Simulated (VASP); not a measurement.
Here is a VASP 6.6.1 calculation.

Contents of INCAR:

```
SYSTEM = YSn3
  PREC = Accurate
  ENCUT = 520
  EDIFF = 1E-7
  ISMEAR = -1
  SIGMA = 0.05
  LREAL = .False.
  LASPH = .True.
  NELM = 80
  ALGO = Normal
  ISIF = 2
  LWAVE = .False.
  LCHARG = .False.
  GGA = PS
  NBANDS = 34
```

File KPOINTS:

```
Automatic mesh
0
Gamma
  8 8 8
  0 0 0
```

File POSCAR:

```
YSn3
1.0
    4.6660000000      0.0000000000      0.0000000000
    0.0000000000      4.6660000000      0.0000000000
    0.0000000000      0.0000000000      4.5726800000
Y Sn
1 3
Direct
    0.0000000000      0.0000000000      0.0000000000
    0.0000000000      0.5000000000      0.5000000000
    0.5000000000      0.0000000000      0.5000000000
    0.5000000000      0.5000000000      0.0000000000
```

Potentials or basis: VASP PAW PBE potentials, release 64 (Y_sv, Sn_d).

The run is started by

```bash
$ cat potpaw_PBE.64/Y_sv/POTCAR potpaw_PBE.64/Sn_d/POTCAR > POTCAR
$ mpirun -np 1 vasp_std > vasp.out
```

**Question.** Predict the pressure.

**Answer.** 0.4 GPa.

**Question.** Predict the band gap on the k mesh.

**Answer.** Zero (an odd number of electrons rules out a gap without spin polarisation).

Stress tensor (GPa, compression positive):
```
0.32 0.00 0.00
0.00 0.32 0.00
0.00 0.00 0.52
```

Caveat: the cell differs from its parent crystal (zz strain of -2 %); the PAW data sets were made with another functional, which shifts forces and pressure a little; spin-orbit coupling is left out, which moves the levels of the heavy elements.

The PBEsol single point behind this (4 atoms in its input) took 3.1 min of wall time on one MPI rank of Intel Xeon Platinum 8488C (Sapphire Rapids). The host was shared, so the time is rough.
